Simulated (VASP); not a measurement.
# InRh (Pm-3m) in VASP: further runs

Runs on InRh. Level: r2SCAN. Tasks: single point.

Program: VASP 6.6.1. These are calculated values, not measurements. Logs are shortened: lines on timing, memory, paths and dates and some standing lists are left out, and cuts for length are marked.

## (1) The cell of the first run

It takes space group Pm-3m (No. 221, cubic). The conventional cell has a = 3.196 Å, b = 3.196 Å, c = 3.196 Å, α = 90.00°, β = 90.00°, γ = 90.00°. In (site symmetry m-3m) has 8 Rh at 2.77 Å and 6 In at 3.20 Å within 3.6 Å. Rh (site symmetry m-3m) has 8 In at 2.77 Å and 6 Rh at 3.20 Å within 3.6 Å.

## (2) Single point, r2SCAN

File POSCAR:

```
InRh
1.0
    3.1960000000      0.0000000000      0.0000000000
    0.0000000000      3.1960000000      0.0000000000
    0.0000000000      0.0000000000      3.1960000000
In Rh
1 1
Direct
    0.5000000000      0.5000000000      0.5000000000
    0.0000000000      0.0000000000      0.0000000000
```

File INCAR.step1:

```
SYSTEM = InRh
  PREC = Accurate
  ENCUT = 520
  ISMEAR = 0
  SIGMA = 0.1
  LREAL = .False.
  LASPH = .True.
  NELM = 100
  NBANDS = 21
  GGA = PE
  ALGO = Normal
  EDIFF = 1E-4
  LWAVE = .True.
  LCHARG = .False.
```

File INCAR.step2:

```
SYSTEM = InRh
  PREC = Accurate
  ENCUT = 520
  EDIFF = 1E-7
  ISMEAR = 0
  SIGMA = 0.1
  LREAL = .False.
  LASPH = .True.
  NELM = 100
  ALGO = Normal
  ISIF = 2
  LWAVE = .False.
  LCHARG = .False.
  METAGGA = R2SCAN
  LMIXTAU = .True.
  NBANDS = 21
  ISTART = 1
```

File KPOINTS:

```
regular mesh
0
Gamma
  6 6 6
  0 0 0
```

Potentials or basis: VASP PAW PBE potentials, release 64 (In_d, Rh_pv).

Launch:

```bash
cat potpaw_PBE.64/In_d/POTCAR potpaw_PBE.64/Rh_pv/POTCAR > POTCAR
cp INCAR.step1 INCAR
mpirun -np 1 vasp_std > vasp.out
cp INCAR.step2 INCAR
mpirun -np 1 vasp_std > vasp.out
```

OUTCAR:

```text
SYSTEM = InRh
   PREC = Accurate
   ENCUT = 520
   EDIFF = 1E-7
   ISMEAR = 0
   LREAL = .False.
   LASPH = .True.
   NELM = 100
   ISIF = 2
   METAGGA = R2SCAN
   ISTART = 1

 ion  position               nearest neighbor table
   1  0.500  0.500  0.500-   2 2.77   2 2.77   2 2.77   2 2.77   2 2.77   2 2.77   2 2.77   2 2.77

   2  0.000  0.000  0.000-   1 2.77   1 2.77   1 2.77   1 2.77   1 2.77   1 2.77   1 2.77   1 2.77

  LATTYP: Found a simple cubic cell.
 ALAT       =     3.1960000000

  Lattice vectors:

 A1 = (   3.1960000000,   0.0000000000,   0.0000000000)
 A2 = (   0.0000000000,   3.1960000000,   0.0000000000)
 A3 = (   0.0000000000,   0.0000000000,   3.1960000000)

Analysis of symmetry for initial positions (statically):
=====================================================================
 Subroutine PRICEL returns:
 Original cell was already a primitive cell.

 Routine SETGRP: Setting up the symmetry group for a
 simple cubic supercell.

 Subroutine GETGRP returns: Found 48 space group operations
 (whereof 48 operations were pure point group operations)
 out of a pool of 48 trial point group operations.

The static configuration has the point symmetry O_h .

Analysis of symmetry for dynamics (positions and initial velocities):
=====================================================================
 Subroutine PRICEL returns:
 Original cell was already a primitive cell.

 Routine SETGRP: Setting up the symmetry group for a
 simple cubic supercell.

 Subroutine GETGRP returns: Found 48 space group operations
 (whereof 48 operations were pure point group operations)
 out of a pool of 48 trial point group operations.

The dynamic configuration has the point symmetry O_h .

 Subroutine INISYM returns: Found 48 space group operations
 (whereof 48 operations are pure point group operations),
 and found     1 'primitive' translations

----------------------------------------------------------------------------------------

                                     Primitive cell

  volume of cell :      32.6453

  direct lattice vectors                    reciprocal lattice vectors
     3.196000000  0.000000000  0.000000000     0.312891114  0.000000000  0.000000000
     0.000000000  3.196000000  0.000000000     0.000000000  0.312891114  0.000000000
     0.000000000  0.000000000  3.196000000     0.000000000  0.000000000  0.312891114

  length of vectors
     3.196000000  3.196000000  3.196000000     0.312891114  0.312891114  0.312891114

  position of ions in fractional coordinates (direct lattice)
     0.500000000  0.500000000  0.500000000
     0.000000000  0.000000000  0.000000000

  ion indices of the primitive-cell ions
   primitive index   ion index
                 1           1
                 2           2

----------------------------------------------------------------------------------------

 KPOINTS: regular mesh

Automatic generation of k-mesh.
 Grid dimensions read from file:
 generate k-points for:    6    6    6

 Generating k-lattice:

  Cartesian coordinates                     Fractional coordinates (reciprocal lattice)
     0.052148519  0.000000000  0.000000000     0.166666667  0.000000000  0.000000000
     0.000000000  0.052148519  0.000000000     0.000000000  0.166666667  0.000000000
     0.000000000  0.000000000  0.052148519     0.000000000  0.000000000  0.166666667

  Length of vectors
     0.052148519  0.052148519  0.052148519

  Shift w.r.t. Gamma in fractional coordinates (k-lattice)
     0.000000000  0.000000000  0.000000000

 Subroutine IBZKPT returns following result:
 ===========================================

 Found     20 irreducible k-points:

 Following reciprocal coordinates:
            Coordinates               Weight
  0.000000  0.000000  0.000000      1.000000
  0.166667  0.000000  0.000000      6.000000
  0.333333  0.000000  0.000000      6.000000
  0.500000  0.000000  0.000000      3.000000
  0.166667  0.166667  0.000000     12.000000
  0.333333  0.166667  0.000000     24.000000
[... 12 lines left out ...]
  0.500000  0.500000  0.333333      6.000000
  0.500000  0.500000  0.500000      1.000000
   k-points           NKPTS =     20   k-points in BZ     NKDIM =     20   number of bands    NBANDS=     21
   number of dos      NEDOS =    301   number of ions     NIONS =      2
   total plane-waves  NPLWV =  13824
   dimension x,y,z NGX =    24 NGY =   24 NGZ =   24
   dimension x,y,z NGXF=    48 NGYF=   48 NGZF=   48
   ions per type =               1   1
   NGX,Y,Z   is equivalent  to a cutoff of  12.48, 12.48, 12.48 a.u.
   NGXF,Y,Z  is equivalent  to a cutoff of  24.97, 24.97, 24.97 a.u.
 SYSTEM =  InRh
   PREC   = accura    normal or accurate (medium, high low for compatibility)
   ISTART =      1    job   : 0-new  1-cont  2-samecut
   ICHARG =      0    charge: 1-file 2-atom 10-const
   ISPIN  =      1    spin polarized calculation?
   LNONCOLLINEAR =      F non collinear calculations
   LSORBIT =      F    spin-orbit coupling
   LASPH  =      T    aspherical Exc in radial PAW
   ENCUT  =  520.0 eV  38.22 Ry    6.18 a.u.   5.94  5.94  5.94*2*pi/ulx,y,z
   NELM   =    100;   NELMIN=  2; NELMDL=  0     # of ELM steps
   EDIFF  = 0.1E-06   stopping-criterion for ELM
   LREAL  =      F    real-space projection
   EDIFFG = 0.1E-05   stopping-criterion for IOM
   NSW    =      0    number of steps for IOM
   IBRION =     -1    ionic relax: 0-MD 1-quasi-New 2-CG
   NFREE  =      0    steps in history (QN), initial steepest desc. (CG)
   ISIF   =      2    stress and relaxation
   ISYM   =      2    0-nonsym 1-usesym 2-fastsym
   POTIM  = 0.5000    time-step for ionic-motion
   TEBEG  =    0.0;   TEEND  =   0.0 temperature during run
   PSTRESS=    0.0 pullay stress
   NELECT =      28.0000    total number of electrons
   NUPDOWN=      -1.0000    fix difference up-down
   EMIN   =  10.00;   EMAX   =-10.00  energy-range for DOS
   EFERMI =   0.00;   METHOD = LEGACY
   ISMEAR =     0;   SIGMA  =   0.10  broadening in eV -4-tet -1-fermi 0-gaus
   EFERMI_NEDOS =   21; number of points for ismear=-14 and -15
   IALGO  =     38    algorithm
   IMIX   =      4    mixing-type and parameters
     AMIX     =   0.40;   BMIX     =  1.00
     AMIX_MAG =   1.60;   BMIX_MAG =  1.00
  volume/ion in A,a.u.               =      16.32       110.15
  Fermi-wavevector in a.u.,A,eV,Ry     =   1.555443  2.939361 32.917971  2.419403
  Thomas-Fermi vector in A             =   2.659383
   LORBIT       =      0    0 simple, 1 ext, 2 COOP (PROOUT), +10 PAW based schemes
   METAGGA = R2SCAN    functional components
   LHFCALC =     F    Hartree Fock is set to
   AEXX    =    0.0000 exact exchange contribution
   IVDW    =     0    specifies the selected vdW correction
   LEPSILON=     F    determine dielectric tensor
   LRPA    =     F    only Hartree local field effects (RPA)
 non-spin polarized calculation
 Gauss-broadening in eV      SIGMA  =   0.10
  energy-cutoff  :      520.00
  volume of cell :       32.65
 maximum number of plane-waves:       912
 NGX is ok and might be reduce to    24
   NGX = 11   NGY = 11   NGZ = 11

 number of electron      28.0000003 magnetization

 Free energy of the ion-electron system (eV)
  ---------------------------------------------------
  ext. energy  EPLUGINS =         0.00000000
  ---------------------------------------------------
  free energy    TOTEN  =       -47.71715387 eV

  energy without entropy =      -47.71283806  energy(sigma->0) =      -47.71499596

 E-fermi :  11.4491     XC(G=0): -13.8914

 val. band max:       11.3745447503   @ k =   0.5000   0.3333   0.0000
 cond. band min:      11.5578628605   @ k =   0.5000   0.1667   0.0000
 fundamental gap:      0.1833181102
 Fermi energy:        11.4490960021

 k-point     1 :       0.0000    0.0000    0.0000
  band No.  band energies     occupation
      1     -36.0883      2.00000
      2     -36.0883      2.00000
      3     -36.0883      2.00000
      4      -4.0685      2.00000
      5      -4.0685      2.00000
      6      -3.5449      2.00000
[... 13 lines left out ...]
     20      23.6185      0.00000
     21      28.3411      0.00000

 k-point     2 :       0.1667    0.0000    0.0000
  band No.  band energies     occupation
      1     -36.1071      2.00000
      2     -36.0870      2.00000
      3     -36.0870      2.00000
      4      -4.0472      2.00000
      5      -3.9558      2.00000
      6      -3.5766      2.00000
[... 13 lines left out ...]
     20      26.5806      0.00000
     21      27.9576      0.00000

 k-point     3 :       0.3333    0.0000    0.0000
  band No.  band energies     occupation
      1     -36.1445      2.00000
      2     -36.0843      2.00000
      3     -36.0843      2.00000
      4      -4.0043      2.00000
      5      -3.7320      2.00000
      6      -3.6393      2.00000
[... 13 lines left out ...]
     20      26.7718      0.00000
     21      26.7718      0.00000

 k-point     4 :       0.5000    0.0000    0.0000
  band No.  band energies     occupation
      1     -36.1632      2.00000
      2     -36.0830      2.00000
      3     -36.0830      2.00000
      4      -3.9826      2.00000
      5      -3.6703      2.00000
      6      -3.6703      2.00000
[... 13 lines left out ...]
     20      23.6648      0.00000
     21      23.8360      0.00000

 k-point     5 :       0.1667    0.1667    0.0000
  band No.  band energies     occupation
      1     -36.1063      2.00000
      2     -36.1048      2.00000
      3     -36.0856      2.00000
      4      -3.9871      2.00000
      5      -3.8846      2.00000
      6      -3.6243      2.00000
[... 13 lines left out ...]
     20      26.1089      0.00000
     21      27.6083      0.00000

 k-point     6 :       0.3333    0.1667    0.0000
  band No.  band energies     occupation
      1     -36.1425      2.00000
      2     -36.1024      2.00000
      3     -36.0827      2.00000
      4      -3.9383      2.00000
      5      -3.7155      2.00000
      6      -3.6717      2.00000
[... 13 lines left out ...]
     20      25.9420      0.00000
     21      27.0644      0.00000

 k-point     7 :       0.5000    0.1667    0.0000
  band No.  band energies     occupation
      1     -36.1609      2.00000
      2     -36.1008      2.00000
      3     -36.0813      2.00000
      4      -3.9192      2.00000
      5      -3.7594      2.00000
      6      -3.6856      2.00000
[... 13 lines left out ...]
     20      24.3571      0.00000
     21      25.7761      0.00000
[... 195 lines left out ...]
      1     -36.1526      2.00000
      2     -36.1526      2.00000
      3     -36.0943      2.00000
      4      -3.9726      2.00000
      5      -3.7685      2.00000
      6      -3.7685      2.00000
[... 13 lines left out ...]
     20      22.4605      0.00000
     21      25.0531      0.00000

 k-point    17 :       0.3333    0.3333    0.3333
  band No.  band energies     occupation
      1     -36.1336      2.00000
      2     -36.1334      2.00000
      3     -36.1334      2.00000
      4      -3.8503      2.00000
      5      -3.7957      2.00000
      6      -3.7957      2.00000
[... 13 lines left out ...]
     20      20.6663      0.00000
     21      25.6440      0.00000

 k-point    18 :       0.5000    0.3333    0.3333
  band No.  band energies     occupation
      1     -36.1513      2.00000
      2     -36.1319      2.00000
      3     -36.1317      2.00000
      4      -3.8908      2.00000
      5      -3.8320      2.00000
      6      -3.8006      2.00000
[... 13 lines left out ...]
     20      21.5429      0.00000
     21      23.6005      0.00000

 k-point    19 :       0.5000    0.5000    0.3333
  band No.  band energies     occupation
      1     -36.1496      2.00000
      2     -36.1496      2.00000
      3     -36.1303      2.00000
      4      -3.9084      2.00000
      5      -3.8413      2.00000
      6      -3.8413      2.00000
[... 13 lines left out ...]
     20      19.7928      0.00000
     21      21.1475      0.00000

 k-point    20 :       0.5000    0.5000    0.5000
  band No.  band energies     occupation
      1     -36.1482      2.00000
      2     -36.1482      2.00000
      3     -36.1482      2.00000
      4      -3.8771      2.00000
      5      -3.8771      2.00000
      6      -3.8771      2.00000
[... 13 lines left out ...]
     20      17.4441      0.00000
     21      19.0038      0.00000

------------------------ aborting loop because EDIFF is reached ----------------------------------------

  FORCE on cell =-STRESS in cart. coord.  units (eV):
  Direction    XX          YY          ZZ          XY          YZ          ZX
  --------------------------------------------------------------------------------------
  -------------------------------------------------------------------------------------
  Total        0.4317136      0.4317136      0.4317136      0.0000000      0.0000000     -0.0000000
  in kB       21.1878089     21.1878089     21.1878089      0.0000000      0.0000000     -0.0000000
  external PRESSURE =      21.1878089 kB  Pullay stress =       0.0000000 kB

 VOLUME and BASIS-vectors are now :
 -----------------------------------------------------------------------------
  energy-cutoff  :      520.00
  volume of cell :       32.65
      direct lattice vectors                 reciprocal lattice vectors
     3.196000000  0.000000000  0.000000000     0.312891114  0.000000000  0.000000000
     0.000000000  3.196000000  0.000000000     0.000000000  0.312891114  0.000000000
     0.000000000  0.000000000  3.196000000     0.000000000  0.000000000  0.312891114

 POSITION                                       TOTAL-FORCE (eV/Angst)
 -----------------------------------------------------------------------------------
      1.59800      1.59800      1.59800         0.000000      0.000000      0.000000
      0.00000      0.00000      0.00000         0.000000      0.000000      0.000000
 -----------------------------------------------------------------------------------
    total drift:                                0.000000      0.000000     -0.000000

  FREE ENERGIE OF THE ION-ELECTRON SYSTEM (eV)
  ---------------------------------------------------
  free  energy   TOTEN  =       -47.7171538680 eV

  energy  without entropy=      -47.7128380577  energy(sigma->0) =      -47.71499596
```

Wall time 60 s (1 thread of Intel Xeon 8259CL, shared host); peak memory 0.15 GiB.

What came out:

| Item | Value |
| --- | --- |
| Free energy | -47.7172 eV |
| Pressure | 2.1 GPa |
| Band gap on the k mesh | zero (bands 14 and 15 overlap by 2.12 eV) |

Caveat: the PAW data sets were made with another functional, which shifts forces and pressure a little; spin-orbit coupling is left out, which moves the levels of the heavy elements.

## (3) Single point, r2SCAN (15.46 Å³/atom)

This run uses another cell than the first one, of 15.46 Å³/atom.

File POSCAR:

```
InRh
1.0
    3.1388389403      0.0000000000      0.0000000000
    0.0000000000      3.1388389403      0.0000000000
    0.0000000000      0.0000000000      3.1388389403
In Rh
1 1
Direct
    0.5000000000      0.5000000000      0.5000000000
    0.0000000000      0.0000000000      0.0000000000
```

File INCAR.step1:

```
SYSTEM = InRh
PREC = Accurate
ENCUT = 520
ISMEAR = 0
SIGMA = 0.1
LREAL = .FALSE.
LASPH = .TRUE.
NELM = 80
NBANDS = 21
GGA = PE
ALGO = Normal
EDIFF = 1E-4
LWAVE = .TRUE.
LCHARG = .FALSE.
```

File INCAR.step2:

```
SYSTEM = InRh
PREC = Accurate
ENCUT = 520
EDIFF = 1E-6
ISMEAR = 0
SIGMA = 0.1
LREAL = .FALSE.
LASPH = .TRUE.
NELM = 80
ALGO = Normal
ISIF = 2
LWAVE = .FALSE.
LCHARG = .FALSE.
METAGGA = R2SCAN
LMIXTAU = .TRUE.
NBANDS = 21
ISTART = 1
```

File KPOINTS:

```
Automatic mesh
0
G
  14 14 14
  0 0 0
```

Potentials or basis: VASP PAW PBE potentials, release 64 (In_d, Rh_pv).

Launch:

```bash
cat potpaw_PBE.64/In_d/POTCAR potpaw_PBE.64/Rh_pv/POTCAR > POTCAR
cp INCAR.step1 INCAR
mpirun -np 1 vasp_std > vasp.out
cp INCAR.step2 INCAR
mpirun -np 1 vasp_std > vasp.out
```

OUTCAR:

```text
SYSTEM = InRh
   PREC = Accurate
   ENCUT = 520
   EDIFF = 1E-6
   ISMEAR = 0
   LREAL = .FALSE.
   LASPH = .TRUE.
   NELM = 80
   ISIF = 2
   METAGGA = R2SCAN
   ISTART = 1

 ion  position               nearest neighbor table
   1  0.500  0.500  0.500-   2 2.72   2 2.72   2 2.72   2 2.72   2 2.72   2 2.72   2 2.72   2 2.72

   2  0.000  0.000  0.000-   1 2.72   1 2.72   1 2.72   1 2.72   1 2.72   1 2.72   1 2.72   1 2.72

  LATTYP: Found a simple cubic cell.
 ALAT       =     3.1388389403

  Lattice vectors:
[... 766 lines left out ...]

  FORCE on cell =-STRESS in cart. coord.  units (eV):
  Direction    XX          YY          ZZ          XY          YZ          ZX
  --------------------------------------------------------------------------------------
  -------------------------------------------------------------------------------------
  Total        2.6074076      2.6074076      2.6074076      0.0000000      0.0000000     -0.0000000
  in kB      135.0866438    135.0866438    135.0866438      0.0000000      0.0000000     -0.0000000
  external PRESSURE =     135.0866438 kB  Pullay stress =       0.0000000 kB

 VOLUME and BASIS-vectors are now :
 -----------------------------------------------------------------------------
  energy-cutoff  :      520.00
  volume of cell :       30.92
      direct lattice vectors                 reciprocal lattice vectors
     3.138838940  0.000000000  0.000000000     0.318589140  0.000000000  0.000000000
     0.000000000  3.138838940  0.000000000     0.000000000  0.318589140  0.000000000
     0.000000000  0.000000000  3.138838940     0.000000000  0.000000000  0.318589140

 POSITION                                       TOTAL-FORCE (eV/Angst)
 -----------------------------------------------------------------------------------
      1.56942      1.56942      1.56942         0.000000      0.000000      0.000000
      0.00000      0.00000      0.00000         0.000000      0.000000      0.000000
 -----------------------------------------------------------------------------------
    total drift:                                0.000000      0.000000     -0.000000

  FREE ENERGIE OF THE ION-ELECTRON SYSTEM (eV)
  ---------------------------------------------------
  free  energy   TOTEN  =       -47.6381062983 eV

  energy  without entropy=      -47.6331535665  energy(sigma->0) =      -47.63562993
```

OSZICAR.step1:

```text
N       E                     dE             d eps       ncg     rms          rms(c)
DAV:   1     0.260404432707E+03    0.26040E+03   -0.15570E+04  5450   0.193E+03
DAV:   2     0.176994961941E+01   -0.25863E+03   -0.24962E+03  5160   0.460E+02
DAV:   3    -0.104196112048E+02   -0.12190E+02   -0.12055E+02  5765   0.105E+02
DAV:   4    -0.106957219946E+02   -0.27611E+00   -0.27598E+00  5857   0.150E+01
DAV:   5    -0.107069364687E+02   -0.11214E-01   -0.11214E-01  7070   0.306E+00    0.921E+00
DAV:   6    -0.105026822037E+02    0.20425E+00   -0.52459E-01  6079   0.935E+00    0.397E+00
DAV:   7    -0.104632778855E+02    0.39404E-01   -0.14059E-01  6438   0.530E+00    0.196E+00
DAV:   8    -0.104525641665E+02    0.10714E-01   -0.37791E-02  6485   0.162E+00    0.468E-01
DAV:   9    -0.104514098399E+02    0.11543E-02   -0.22799E-03  6214   0.682E-01    0.459E-02
DAV:  10    -0.104514042507E+02    0.55892E-05   -0.32540E-05  3138   0.107E-01
   1 F= -.10451404E+02 E0= -.10448469E+02  d E =-.587060E-02
```

Wall time 3.8 min (1 thread of Intel Xeon 8259CL, shared host); peak memory 0.2 GiB.

What came out:

* Free energy: -47.6381 eV
* Pressure: 13.5 GPa
* Band gap on the k mesh: zero (bands 14 and 15 overlap by 2.22 eV)

Caveat: the cell stands under pressure; the PAW data sets were made with another functional, which shifts forces and pressure a little; spin-orbit coupling is left out, which moves the levels of the heavy elements.
